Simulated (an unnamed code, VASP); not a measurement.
# RbAu: VASP beside the unnamed code, part 2 of 2

Aim: how closely do two programs agree when they are given the same cell, functional and k mesh?  The cell comes out of the VASP series on this material, whose earlier steps may have relaxed, scaled or displaced it; both programs get it as it stands.

VASP 6.6.1 and the unnamed code.

So far: The structure; VASP: relaxation of cell and atoms, r2SCAN with rVV10.

### Step 3. The unnamed code: relaxation of cell and atoms, r2SCAN with rVV10

Level of this step: the unnamed code beside VASP: Kohn-Sham DFT, plane waves, r2SCAN with rVV10 (unnamed code).

The unnamed code runs on its default PAW (the set named soft_2) files.

The same cell, functional, mesh and smearing now go to the unnamed code, which takes its cutoff from its data sets.

The input, input.yaml:

```yaml
crystal:
  lattice:
    - [4.0401212265, 0.0, 0.0]
    - [0.0, 4.0401212265, 0.0]
    - [0.0, 0.0, 4.0401212265]
  atoms:
    - { symbol: Au, position: [0.0, 0.0, 0.0] }
    - { symbol: Rb, position: [0.5, 0.5, 0.5] }
hamiltonian:
  xc: r2scan
  pseudopotentials: { kind: paw }
  dispersion: rvv10
kpoints:
  mp_grid: { grid: [12, 12, 12] }
scf:
  occupations: { method: methfessel_paxton, width: 0.15 }
relax:
  f_tol: 0.01
  max_steps: 60
  cell: { stress_tol: 0.05 }
output:
  forces: true
  stress: true
  write_density: true
  write_potential: true
  elf: true
  volumetric_format: npy
```

Launch:

```console
dft run input.yaml --threads 4 --pin off --max-ram 9216MiB --backend cpu --events-out ev --progress --plain --runs-dir out
```

Numbers of over 12 decimals in the logs are rounded to 6 here.

The program printed:

```text
Engine: dft, aarch64-unknown-linux-gnu
Pseudopotentials: kind: paw
Pseudopotential: Au, paw, valence charge 19, recommended cutoff 500 eV (meta_gga), Au.paw
Pseudopotential: Rb, paw, valence charge 9, recommended cutoff 500 eV (meta_gga), Rb.paw
Functional definition: r2SCAN+rVV10
  parameter k0 = 0.174
  parameter k1 = 0.065
  parameter a1 = 4.9479
  exchange = r2scan_x(k0 = k0, k1 = k1, a1 = a1)
  correlation = r2scan_c + rvv10(11.95, 0.0093)
Crystal: 2 atoms, lattice volume = 65.945 Å³
Basis set: ecut = 500 eV, 1743 PW (Γ), exchange–correlation on 144×144×144 points (64 copies of the dense FFT grid, shifted against one another)
Bands: 18, of which v1, the nominal top of the filled ones, is band 14 counted from 1 (13 counted from 0)
Symmetry: 48 space group operations
Space group: Pm-3m (ITA 221), of the structure as read, at distance tolerance 4.0e-5 Å
k-points: 84 of 1728
Non-local potential: Au, projectors of the file, l = 0: 3, l = 1: 2, l = 2: 2, l = 3: 1
Non-local potential: Rb, projectors of the file, l = 0: 3, l = 1: 2, l = 2: 2
PAW form: soft (Blöchl's): semilocal exchange-correlation on the pseudo side does not see the compensation charge
rVV10 density: all electrons in the spheres
PAW frozen core: Au, regenerated for the run's functional (the file was generated under x = pbe(κ = 0.804, μ = 0.219515), c = pbe(β = 0.066725))
PAW frozen core: Rb, regenerated for the run's functional (the file was generated under x = pbe(κ = 0.804, μ = 0.219515), c = pbe(β = 0.066725))
PAW one-centre angular grid: Au, 590 points (default); XC on 160 Gauss nodes
PAW one-centre angular grid: Rb, 302 points (default); XC on 160 Gauss nodes
Initial density: superposition of atomic densities (neutral atoms: chi_scale 0, normalization atom), corrected by the library's trained network
Initial wavefunctions: pseudopotential atomic-orbital guess
Functional: x = r2scan, c = r2scan + rvv10(b = 11.95, C = 0.0093); τ floored in thin density (d = 2e-4 eV/Å³)
SCF iter   1: F=—  HF=-16437.381012 eV  |F-HF|=—  |Δ(HF+E_count)|=         —  Δρ=7.67e-3  dr2=5.57e-2  dr2_τ=2.28e-2  ethr=1.77e-3  ⟨swp⟩=5.9  Hψ=7894  notcnv=0
preconditioner: auto → Resta (q_TF=auto, 2.365 Å⁻¹)  ε∞=4.6  [insulator: Δε(μ)=0.429 eV  Ē_g=10.224 eV  σ=0.150 eV  W_gap=0.84  n_scr=18 (ndim 8)  ℏωp=19.4 eV  f_vac=0.011  D(μ)=0.01/eV (n_scr^D=0)  ε∞_Penn≈4.6]
SCF iter   2: F=—  HF=-16437.424421 eV  |F-HF|=—  |Δ(HF+E_count)|=   4.34e-2  S|Δr|=    0.00e0  Δρ=2.62e-3  dr2=3.61e-3  dr2_τ=2.12e-3  ethr=1.99e-4  ⟨swp⟩=2.0  Hψ=2962  notcnv=0
SCF iter   3: F=—  HF=-16437.426765 eV  |F-HF|=—  |Δ(HF+E_count)|=   2.34e-3  S|Δr|=    0.00e0  Δρ=1.25e-3  dr2=8.29e-4  dr2_τ=1.31e-4  ethr=1.29e-5  ⟨swp⟩=2.8  Hψ=2243  notcnv=0
SCF iter   4: F=—  HF=-16437.427180 eV  |F-HF|=—  |Δ(HF+E_count)|=   4.15e-4  S|Δr|=    0.00e0  Δρ=2.31e-4  dr2=3.73e-5  dr2_τ=2.22e-6  ethr=2.96e-6  ⟨swp⟩=2.0  Hψ=2685  notcnv=0
SCF iter   5: F=—  HF=-16437.427189 eV  |F-HF|=—  |Δ(HF+E_count)|=   8.52e-6  S|Δr|=    0.00e0  Δρ=4.73e-5  dr2=1.67e-6  dr2_τ=1.67e-7  ethr=1.33e-7  ⟨swp⟩=3.0  Hψ=2848  notcnv=0
SCF iter   6: F=-16437.427189 eV  HF=-16437.427189 eV  |F-HF|=2.08e-8  |Δ(HF+E_count)|=   6.25e-7  S|Δr|=    0.00e0  Δρ=8.29e-6  dr2=5.61e-8  dr2_τ=8.95e-9  ethr=3.57e-10  ⟨swp⟩=8.0  Hψ=11026  notcnv=0
SCF 1 converged in 6 iterations: F = -16437.427189 eV  dr2 = 5.61e-8
  greatest PAW one-centre occupation: 1.002 electrons in one spin orbital (limit 2), on the Au atom at site 0 (counted from 0), in its partial waves of l = 0
relax step   1: F+E_penalty+E_count = -16437.42718929 eV  Δ(F+E_penalty+E_count) = +0.000e0 eV  max|allowed force component| = 3.616e-31 eV/Å  Δτ_max = 0.0000 Å  P = -0.161 GPa  Ω = 65.945 Å³  (6 SCF iters, dr2 threshold 1.00e-7 eV, accepted)
[...]
relax step   2: F+E_penalty+E_count = -16437.42745926 eV  Δ(F+E_penalty+E_count) = -2.700e-4 eV  max|allowed force component| = 8.217e-32 eV/Å  Δτ_max = 0.0000 Å  P = -0.087 GPa  Ω = 65.680 Å³  energy of the carried Pulay correction = +6.438e-5 eV  (5 SCF iters, dr2 threshold 6.48e-8 eV, accepted)
[...]
relax step   3: F+E_penalty+E_count = -16437.42761724 eV  Δ(F+E_penalty+E_count) = -1.580e-4 eV  max|allowed force component| = 4.109e-31 eV/Å  Δτ_max = 0.0000 Å  P = +0.002 GPa  Ω = 65.371 Å³  energy of the carried Pulay correction = +1.397e-4 eV  (5 SCF iters, dr2 threshold 1.89e-8 eV, accepted)
[...]
relax step   4: F+E_penalty+E_count = -16437.42747997 eV  Δ(F+E_penalty+E_count) = +1.373e-4 eV  max|allowed force component| = 1.233e-30 eV/Å  Δτ_max = 0.0000 Å  P = +0.000 GPa  Ω = 65.371 Å³  stress off target by 3.34e-5 GPa  SCF on the basis re-selected at this cell (its energy is not comparable with the rows above)  (5 SCF iters)
basis re-selected at this cell: Δ(F+E_penalty+E_count) = +1.373e-4 eV, ΔP = -0.002 GPa vs the last step (what re-selecting the basis moved, of the pressure what is left beyond the Pulay correction that the steps carried, after the strain that the cell walked since its last selection, with what the two solves' SCF thresholds leave and, on support functions, any second-order correction that the steps lacked; it is no m [...]
SCF converged after 5 iterations
Stability not checked: this state was not tested for a lower state beside it, because cold or Methfessel-Paxton smearing, or corrected tetrahedra, fill the levels in a way that the test cannot read (fill_not_monotonic; see scf.lower_state_search)
Free energy (F): -16437.427480 eV
Harris-Foulkes:  -16437.427480 eV  (|F-HF|=2.18e-11)
Internal energy: -16437.427602 eV  (E = F + TS)
E sigma→0 (E₀):  -16437.427511 eV
Entropy (-TS):   0.000122 eV (0.061 meV/atom)
Fermi energy:    8.029397 eV
Step filling:    the computed levels leave a gap of 0.3446 eV = 2.3 smearing widths at the electron count; against every level under it full and every level over it empty, smearing changes F+E_penalty+E_count by +0.038 meV and its σ→0 estimate by +7.70e-3 meV
--- Per-component energies (eV) ---
  E_band       = -498.645975
  E_kinetic    = 802.611085
  E_local      = -3394.737467  (includes V_loc(G=0)·N_el)
  E_nonlocal   = 246.352737
  E_hartree    = 1345.503884
  E_xc         = -338.756810
  E_vxc        = -459.251604  (∫ρ·V_xc dr)
  E_paw        = -12366.490943  (= ΣΔE_a)
  E_vpaw       = -414.882688  (= ΣTr[D̂ρ^β])
  E_aug_tail   = 0.000533  (compensation charges beyond the density's cutoff)
  E_vtau       = 30.253704  (kinetic-family band-sum trace: ∫τ·v_τ [+ j·A + Jᵃ·Aᵃ] dr)
  E_ewald      = -2731.587370
  E_core_change = -0.323251  (= ΣΔE_core)
  E_smearing   = 0.000122  (= −TS)
  E_closure    = 0.000000  (closes the sum)
  Σ components = -16437.427480   (vs F -16437.427480, Δ=0.00e0)
--- Forces (eV/Å), atoms counted from 1 ---
  atom   1  Au    -0.00000000    -0.00000000     0.00000000
  atom   2  Rb    -0.00000000    -0.00000000     0.00000000
  max |Σ_I F_I| component: 2.79e-30 eV/Å
--- Stress (GPa, compression-positive) ---
        0.000033      -0.000000       0.000000
       -0.000000       0.000033      -0.000000
        0.000000      -0.000000       0.000033
  P = ⅓ Tr σ = 0.0000 GPa (0.000 kbar)
--- Band table (eV; the first three rows and the last of 84) ---
  k-point 0: bands = [... 10 lower, 4.3559, 4.9234, 4.9234, 4.9234, 12.7043, 12.7043, 14.5691, 14.5691]
  k-point 1: bands = [... 10 lower, 4.3888, 4.9189, 4.9189, 4.9260, 12.4917, 12.6979, 14.3989, 14.4064]
  k-point 2: bands = [... 10 lower, 4.4883, 4.9066, 4.9066, 4.9332, 11.7293, 12.6799, 14.0330, 14.0330]
  k-point 83: bands = [... 10 lower, 4.7524, 5.2189, 5.2189, 7.7543, 9.4600, 9.4600, 9.4600, 16.6994]
--- Relaxed structure (3 steps of the walk, 3 accepted, 1 SCFs on fresh bases) ---
  F+E_penalty+E_count = -16437.42747997 eV   max|allowed force component| = 1.233e-30 eV/Å   (the final SCF, on the basis selected at the relaxed cell)
  cell:  # Å, volume = 65.3712 Å³
    - [4.028365, 0, 0]
    - [0, 4.028365, 0]
    - [0, 0, 4.028365]
  atoms:
    - { symbol: Au, position: [0, 0, 0] }
    - { symbol: Rb, position: [0.5, 0.5, 0.5] }
```

The job ended after 12 s (4 threads of Arm Neoverse V2, shared host; peak memory 0.67 GiB).

### Step 4. Comparison

Known differences besides the PAW data sets themselves: VASP keeps PBE cores, the unnamed code makes them for the functional; both relaxations stop at a tolerance, which leaves soft axes loose, and VASP keeps its plane-wave basis; the data sets hold 28 valence electrons in the unnamed code (default PAW (the set named soft_2) files) and 20 in VASP; the cutoff is 500 eV in the unnamed code and 450 eV in VASP; the unnamed code adds a Pulay correction to the stress that steers its cell, VASP none. Total energies have different zeros and are not compared.

Both answers:

| quantity | unnamed code | VASP | difference |
| --- | --- | --- | --- |
| volume (Å³) | 65.37 | 65.95 | -0.87 % |
| edge a after relaxation, in the typed setting (Å) | 4.028 | 4.040 | -0.29 % |

The walks stopped with 0.00 GPa left in the unnamed code and 0.02 GPa in VASP; each walk ends within a tolerance, so the volume difference is uncertain by about these residues over the bulk modulus, most in soft cells.

### Step 5. Results

- difference in volume (relaxation of cell and atoms, r2SCAN with rVV10): -0.87 %

The difference in volume is -0.87 % (relaxation of cell and atoms, r2SCAN with rVV10), within the 1.2 % picked in this series as the mark of a large difference, as far as the stopping tolerances let one tell. 1 further run on this material is not shown. Differences of this kind measure data sets and numerical settings, not the functional's error against experiment.

[Lines on the potential files, build, host, timing and source positions are cut from VASP's logs without a mark.]

[Logs are printed without paths, hosts, clocks, repeated set-up lines and the standing remarks that a program may print on its own settings, such as how far it seeks lower states.]

[Hosts, paths, dates, database ids (printed as entryN), source tags and the programs' standing remarks are cut or masked in the printed files.]
